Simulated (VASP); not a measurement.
A run of VASP 6.6.1 is set up as follows.

File INCAR:

```
SYSTEM = IrRu
ALGO = Normal
EDIFF = 1E-6
EDIFFG = -0.02
ENCUT = 600
IBRION = 2
ISIF = 3
ISMEAR = 1
LASPH = .True.
LCHARG = .False.
LMIXTAU = .True.
LREAL = .False.
LWAVE = .False.
METAGGA = R2SCAN
NELM = 60
NSW = 60
PREC = Accurate
SIGMA = 0.1
```

KPOINTS

```
k-points
0
Gamma
  11 11 6
  0 0 0
```

The input POSCAR:

```
IrRu
1.0
    2.7249110840      0.0000000000      0.0000000000
   -1.3624555420      2.3598422218      0.0000000000
    0.0000000000      0.0000000000      4.3306976446
Ir Ru
1 1
Direct
    0.0000000000      0.0000000000      0.5000000000
    0.6666666667      0.3333333333      0.0000000000
```

Potentials or basis: VASP PAW PBE potentials, release 64 (Ir, Ru_pv).

The run is started by

```sh
$ cat potpaw_PBE.64/Ir/POTCAR potpaw_PBE.64/Ru_pv/POTCAR > POTCAR
$ mpirun -np 1 vasp_std > vasp.out
```

**Question.** Predict the band gap on the k mesh.

**Answer.** None (metal or under the smearing width).

Final structure:
```
CELL_PARAMETERS angstrom
2.72732 0.00000 0.00000
-1.36366 2.36193 0.00000
0.00000 0.00000 4.32325
ATOMIC_POSITIONS crystal
Ir 0.00000 0.00000 0.50000
Ru 0.66667 0.33333 0.00000
```

 The run has no spin-orbit coupling, so splittings on Ir are missing.

The r2SCAN cell relaxation behind this (2 atoms in its input) needed 1.9 min on one MPI rank of Intel Xeon 6975P-C (Granite Rapids). The host was shared with other jobs, which can slow a run.
